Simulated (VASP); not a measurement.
# MgSi10N16 (a cell with a defect) in VASP: settings compared

MgSi10N16 (a cell with a defect) is run at these levels: PBE, LDA, PBEsol; tasks: single point.

Program: VASP 6.6.1. These are calculated values, not measurements. Logs are shortened: lines on timing, memory, paths and dates and some standing lists are left out, and cuts for length are marked.

**1. The cell of the first run**

The cell holds a defect, 27 atoms: a = 7.664 Å, b = 7.664 Å, c = 5.853 Å, α = 90.00°, β = 90.00°, γ = 120.00°.

**2. Single point, PBE**

INCAR reads:

```
  ALGO = Normal
  EDIFF = 1E-6
  ENCUT = 520
  GGA = PE
  GGA_COMPAT = F
  ISIF = 2
  ISMEAR = -1
  LASPH = T
  LCHARG = F
  LREAL = F
  LWAVE = F
  NBANDS = 80
  NELECT = 128.0
  NELM = 120
  PREC = Accurate
  SIGMA = 0.01
```

KPOINTS reads:

```
Automatic mesh
0
Gamma
  1 1 1
  0.25 0.25 0.25
```

POSCAR reads:

```
MgSi10N16
1.0
    7.6639217100      0.0000000000      0.0000000000
   -3.8319608600      6.6371509000      0.0000000000
    0.0000000000      0.0000000000      5.8525451500
Si Mg N
10 1 16
Direct
    0.2295884295      0.8475508670      0.3864069293
    0.8268807884      0.5868819406      0.1330438262
    0.1793993288      0.4042341421      0.3694512293
    0.5336386225      0.6512205410      0.3706073075
    0.7682764296      0.1573221727      0.1311355966
    0.2150639893      0.8387540202      0.8750261414
    0.8146505578      0.5759787682      0.6303589132
    0.1789357025      0.4188153986      0.8668825050
    0.5499908947      0.6977334205      0.8706355730
    0.7576386611      0.1597822644      0.6273034903
    0.4475948157      0.2356419228     -0.0088973256
    0.3166406860      0.6744015719      0.3779306171
    0.7051531854      0.3383390002      0.1414476914
    0.9671773013      0.6693813455      0.3838048135
    0.2682316479      0.9666331377      0.1274983756
    0.6853358245      0.7076439983      0.1252895930
    0.3874035808      0.3918473512      0.3475469130
    0.0361662919      0.3073482931      0.1158248220
    0.6987951396      0.0249768315      0.3787381290
    0.3127496036      0.6828972353      0.8772239886
    0.6840790267      0.3297758380      0.6591648422
    0.9597541814      0.6711388768      0.8789659658
    0.2727478889      0.9742981736      0.6348661830
    0.6842351149      0.7089115602      0.6175757568
    0.3952084390      0.4263620102      0.8537617177
    0.0318223177      0.3113387101      0.6205630041
    0.6914259040      0.0109186910      0.8789227367
```

Potentials or basis: VASP PAW PBE potentials, release 64 (Si, Mg, N).

The run is started by

```bash
$ cat potpaw_PBE.64/Si/POTCAR potpaw_PBE.64/Mg/POTCAR potpaw_PBE.64/N/POTCAR > POTCAR
$ mpirun -np 1 vasp_std > vasp.out
```

OUTCAR:

```text
EDIFF = 1E-6
   ENCUT = 520
   GGA = PE
   ISIF = 2
   ISMEAR = -1
   LASPH = T
   LREAL = F
   NELECT = 128.0
   NELM = 120
   PREC = Accurate

 ion  position               nearest neighbor table
   1  0.230  0.848  0.386-  23 1.69  15 1.72  12 1.76  14 1.78   6 2.86   6 2.99   2 3.09   7 3.14

   2  0.827  0.587  0.133-  13 1.65  22 1.73  14 1.74  16 1.74   4 2.89   7 2.91  11 2.93   7 2.94
                             6 3.02   9 3.06   1 3.09   5 3.09
   3  0.179  0.404  0.369-  17 1.65  26 1.77  18 1.77  12 1.79   4 2.41   8 2.91   8 2.94   5 3.08

   4  0.534  0.651  0.371-  17 1.73  12 1.76  16 1.76  24 1.76   3 2.41   2 2.89   7 2.92   9 2.94
                             9 2.94
   5  0.768  0.157  0.131-  13 1.68  19 1.69  27 1.77  18 1.78  10 2.91  11 2.92  10 2.95   3 3.08
                             2 3.09
   6  0.215  0.839  0.875-  23 1.67  20 1.70  15 1.71  22 1.72  11 2.73   1 2.86   1 2.99   2 3.02
                             7 3.06   8 3.09
   7  0.815  0.576  0.630-  21 1.64  24 1.75  22 1.75  14 1.77   2 2.91   4 2.92   2 2.94   9 2.98
                            10 3.00   6 3.06   1 3.14
   8  0.179  0.419  0.867-  25 1.63  20 1.75  26 1.76  18 1.76   9 2.56   3 2.91   3 2.94   6 3.09
                            11 3.10
   9  0.550  0.698  0.871-  20 1.76  24 1.78  16 1.80  25 1.81  27 2.08   8 2.56   4 2.94   4 2.94
                             7 2.98   2 3.06  11 3.30
  10  0.758  0.160  0.627-  21 1.67  19 1.71  27 1.77  26 1.82   5 2.91   5 2.95   7 3.00
  11  0.448  0.236  0.991-  25 1.88  13 1.93  15 1.99  21 2.50  17 2.56   6 2.73   5 2.92   2 2.93
                             8 3.10   9 3.30
  12  0.317  0.674  0.378-   1 1.76   4 1.76   3 1.79
  13  0.705  0.338  0.141-   2 1.65   5 1.68  11 1.93
  14  0.967  0.669  0.384-   2 1.74   7 1.77   1 1.78
  15  0.268  0.967  0.127-   6 1.71   1 1.72  11 1.99
  16  0.685  0.708  0.125-   2 1.74   4 1.76   9 1.80
  17  0.387  0.392  0.348-   3 1.65   4 1.73  11 2.56
  18  0.036  0.307  0.116-   8 1.76   3 1.77   5 1.78
  19  0.699  0.025  0.379-   5 1.69  10 1.71
  20  0.313  0.683  0.877-   6 1.70   8 1.75   9 1.76
  21  0.684  0.330  0.659-   7 1.64  10 1.67  11 2.50
  22  0.960  0.671  0.879-   6 1.72   2 1.73   7 1.75
  23  0.273  0.974  0.635-   6 1.67   1 1.69
  24  0.684  0.709  0.618-   7 1.75   4 1.76   9 1.78
  25  0.395  0.426  0.854-   8 1.63   9 1.81  11 1.88
  26  0.032  0.311  0.621-   8 1.76   3 1.77  10 1.82
  27  0.691  0.011  0.879-   5 1.77  10 1.77   9 2.08

  LATTYP: Found a hexagonal cell.
 ALAT       =     7.6639217100
 C/A-ratio  =     0.7636488695

  Lattice vectors:

 A1 = (   7.6639217100,   0.0000000000,   0.0000000000)
 A2 = (  -3.8319608600,   6.6371509000,   0.0000000000)
 A3 = (   0.0000000000,   0.0000000000,   5.8525451500)

Analysis of symmetry for initial positions (statically):
=====================================================================
 Subroutine PRICEL returns:
 Original cell was already a primitive cell.

 Routine SETGRP: Setting up the symmetry group for a
 hexagonal supercell.

 Subroutine GETGRP returns: Found  1 space group operations
 (whereof  1 operations were pure point group operations)
 out of a pool of 24 trial point group operations.

The static configuration has the point symmetry C_1 .

Analysis of symmetry for dynamics (positions and initial velocities):
=====================================================================
 Subroutine PRICEL returns:
 Original cell was already a primitive cell.

 Routine SETGRP: Setting up the symmetry group for a
 hexagonal supercell.

 Subroutine GETGRP returns: Found  1 space group operations
 (whereof  1 operations were pure point group operations)
 out of a pool of 24 trial point group operations.

The dynamic configuration has the point symmetry C_1 .

 Subroutine INISYM returns: Found  1 space group operations
 (whereof  1 operations are pure point group operations),
 and found     1 'primitive' translations

----------------------------------------------------------------------------------------

                                     Primitive cell

  volume of cell :     297.6991

  direct lattice vectors                    reciprocal lattice vectors
     7.663921710  0.000000000  0.000000000     0.130481500  0.075333529  0.000000000
    -3.831960860  6.637150900  0.000000000     0.000000000  0.150667058  0.000000000
[... 64 lines left out ...]
----------------------------------------------------------------------------------------

 KPOINTS: Automatic mesh

Automatic generation of k-mesh.
 Grid dimensions read from file:
 generate k-points for:    1    1    1

 Generating k-lattice:

  Cartesian coordinates                     Fractional coordinates (reciprocal lattice)
     0.130481500  0.075333529  0.000000000     1.000000000 -0.000000000  0.000000000
     0.000000000  0.150667058  0.000000000     0.000000000  1.000000000  0.000000000
     0.000000000  0.000000000  0.170865833     0.000000000  0.000000000  1.000000000

  Length of vectors
     0.150667058  0.150667058  0.170865833

  Shift w.r.t. Gamma in fractional coordinates (k-lattice)
     0.250000000  0.250000000  0.250000000

 Subroutine IBZKPT returns following result:
 ===========================================

 Found      6 irreducible k-points:

 Following reciprocal coordinates:
            Coordinates               Weight
  0.250000  0.250000  0.250000      2.000000
 -0.250000  0.500000  0.250000      2.000000
  0.500000  0.250000  0.250000      2.000000
 -0.250000 -0.250000  0.250000      2.000000
  0.250000  0.500000  0.250000      2.000000
  0.500000 -0.250000  0.250000      2.000000
   k-points           NKPTS =      6   k-points in BZ     NKDIM =      6   number of bands    NBANDS=     80
   number of dos      NEDOS =    301   number of ions     NIONS =     27
   total plane-waves  NPLWV = 172800
   dimension x,y,z NGX =    60 NGY =   60 NGZ =   48
   dimension x,y,z NGXF=   120 NGYF=  120 NGZF=   96
   ions per type =              10   1  16
   NGX,Y,Z   is equivalent  to a cutoff of  13.02, 13.02, 13.63 a.u.
   NGXF,Y,Z  is equivalent  to a cutoff of  26.03, 26.03, 27.27 a.u.
 SYSTEM =  unknown system
   PREC   = accura    normal or accurate (medium, high low for compatibility)
   ISTART =      0    job   : 0-new  1-cont  2-samecut
   ICHARG =      2    charge: 1-file 2-atom 10-const
   ISPIN  =      1    spin polarized calculation?
   LNONCOLLINEAR =      F non collinear calculations
   LSORBIT =      F    spin-orbit coupling
   LASPH  =      T    aspherical Exc in radial PAW
   ENCUT  =  520.0 eV  38.22 Ry    6.18 a.u.  14.25 14.25 10.88*2*pi/ulx,y,z
   NELM   =    120;   NELMIN=  2; NELMDL= -5     # of ELM steps
   EDIFF  = 0.1E-05   stopping-criterion for ELM
   LREAL  =      F    real-space projection
   EDIFFG = 0.1E-04   stopping-criterion for IOM
   NSW    =      0    number of steps for IOM
   IBRION =     -1    ionic relax: 0-MD 1-quasi-New 2-CG
   NFREE  =      0    steps in history (QN), initial steepest desc. (CG)
   ISIF   =      2    stress and relaxation
   ISYM   =      2    0-nonsym 1-usesym 2-fastsym
   POTIM  = 0.5000    time-step for ionic-motion
   TEBEG  =    0.0;   TEEND  =   0.0 temperature during run
   PSTRESS=    0.0 pullay stress
   NELECT =     128.0000    total number of electrons
   NUPDOWN=      -1.0000    fix difference up-down
   EMIN   =  10.00;   EMAX   =-10.00  energy-range for DOS
   EFERMI =   0.00;   METHOD = LEGACY
   ISMEAR =    -1;   SIGMA  =   0.01  broadening in eV -4-tet -1-fermi 0-gaus
   EFERMI_NEDOS =   21; number of points for ismear=-14 and -15
   IALGO  =     38    algorithm
   IMIX   =      4    mixing-type and parameters
     AMIX     =   0.40;   BMIX     =  1.00
     AMIX_MAG =   1.60;   BMIX_MAG =  1.00
  volume/ion in A,a.u.               =      11.03        74.41
  Fermi-wavevector in a.u.,A,eV,Ry     =   1.235622  2.334987 20.772856  1.526762
  Thomas-Fermi vector in A             =   2.370264
   LORBIT       =      0    0 simple, 1 ext, 2 COOP (PROOUT), +10 PAW based schemes
   GGA     = PE    functional components
   LHFCALC =     F    Hartree Fock is set to
   AEXX    =    0.0000 exact exchange contribution
   IVDW    =     0    specifies the selected vdW correction
   LEPSILON=     F    determine dielectric tensor
   LRPA    =     F    only Hartree local field effects (RPA)
 non-spin polarized calculation
  energy-cutoff  :      520.00
  volume of cell :      297.70
 maximum number of plane-waves:      8005
 NGX is ok and might be reduce to    60
   NGX = 29   NGY = 29   NGZ = 21

 number of electron     127.9999999 magnetization

 Free energy of the ion-electron system (eV)
  ---------------------------------------------------
  ext. energy  EPLUGINS =         0.00000000
  ---------------------------------------------------
  free energy    TOTEN  =      -168.31181576 eV

  energy without entropy =     -168.31181576  energy(sigma->0) =     -168.31181576

 E-fermi :   6.6544     XC(G=0): -10.7247

 val. band max:        6.3683886754   @ k =   0.5000  -0.2500   0.2500
 cond. band min:      10.1122442264   @ k =   0.5000  -0.2500   0.2500
 fundamental gap:      3.7438555510
 Fermi energy:         6.6544177971

 k-point     1 :       0.2500    0.2500    0.2500
  band No.  band energies     occupation
      1     -12.2058      2.00000
      2     -11.5140      2.00000
      3     -11.0820      2.00000
      4     -10.9486      2.00000
      5     -10.3857      2.00000
      6     -10.1018      2.00000
[... 463 lines left out ...]
     75      12.1158      0.00000
     76      12.2728      0.00000
 [bands above 76 left out]

------------------------ aborting loop because EDIFF is reached ----------------------------------------

  FORCE on cell =-STRESS in cart. coord.  units (eV):
  Direction    XX          YY          ZZ          XY          YZ          ZX
  --------------------------------------------------------------------------------------
  -------------------------------------------------------------------------------------
  Total       85.1966387     71.7096705     57.7300302      0.3544996     -1.3406116      2.6383502
  in kB      458.5170808    385.9319956    310.6954142      1.9078704     -7.2149951     14.1992533
  external PRESSURE =     385.0481636 kB  Pullay stress =       0.0000000 kB

 VOLUME and BASIS-vectors are now :
 -----------------------------------------------------------------------------
  energy-cutoff  :      520.00
  volume of cell :      297.70
      direct lattice vectors                 reciprocal lattice vectors
     7.663921710  0.000000000  0.000000000     0.130481500  0.075333529  0.000000000
    -3.831960860  6.637150900  0.000000000     0.000000000  0.150667058  0.000000000
     0.000000000  0.000000000  5.852545150     0.000000000  0.000000000  0.170865833

 POSITION                                       TOTAL-FORCE (eV/Angst)
 -----------------------------------------------------------------------------------
     -1.48823      5.62532      2.26146        -0.043212     -0.084146      0.007920
      4.08824      3.89522      0.77864         0.008392     -0.007520     -0.014271
     -0.17411      2.68296      2.16223        -0.052807      0.018527     -0.023497
      1.59431      4.32225      2.16900         0.019237      0.012739      0.037399
      5.28516      1.04417      0.76748         0.053170      0.056316     -0.027951
     -1.56584      5.56694      5.12113        -0.048992     -0.072438      0.030099
[... 19 lines left out ...]
     -0.94915      2.06640      3.63187        -0.037760     -0.074512      0.055304
      5.25719      0.07247      5.14393        -0.029048      0.098354     -0.020222
 -----------------------------------------------------------------------------------
    total drift:                               -0.000052      0.000044      0.000541

  FREE ENERGIE OF THE ION-ELECTRON SYSTEM (eV)
  ---------------------------------------------------
  free  energy   TOTEN  =      -168.3118157571 eV

  energy  without entropy=     -168.3118157571  energy(sigma->0) =     -168.31181576
```

It took 6.6 min on 1 thread of Intel Xeon 8259CL, shared host; peak memory 0.46 GiB.

Results:

```
Free energy   : -168.3118 eV
Largest force : 0.125 eV/Å
```

Forces in eV/Å, atoms in the order of the input:
```
Si  -0.043 -0.084  0.008
Si   0.008 -0.008 -0.014
Si  -0.053  0.019 -0.023
Si   0.019  0.013  0.037
Si   0.053  0.056 -0.028
Si  -0.049 -0.072  0.030
Si  -0.010 -0.019 -0.019
Si  -0.041  0.019  0.001
Si   0.029 -0.053  0.020
Si   0.049  0.058 -0.005
Mg  -0.002  0.033 -0.020
N   -0.060  0.002  0.064
N    0.024 -0.009 -0.062
N    0.064  0.077 -0.019
N    0.039 -0.015 -0.009
N   -0.021  0.009  0.026
N    0.027 -0.026 -0.055
N   -0.039 -0.075  0.092
N   -0.029  0.026 -0.006
N   -0.048 -0.011  0.064
N    0.035 -0.015 -0.076
N    0.056  0.071  0.000
N    0.028  0.016 -0.006
N   -0.002 -0.015  0.036
N    0.032 -0.019 -0.071
N   -0.038 -0.075  0.055
N   -0.029  0.098 -0.020
```

Levels at points of the mesh, in eV from the Fermi level:
```csv
k point,band 62,band 63,band 64,band 65,band 66,band 67
"(0.25, 0.25, 0.25)",-1.08,-0.76,-0.32,3.68,3.88,4.00
```

Caveat: the cell carries a net charge on a neutralising background, which shifts energy and pressure; the cell is charged against a uniform background, so pressure and absolute levels hang on convention.

(Continued in part 2 of 2.)
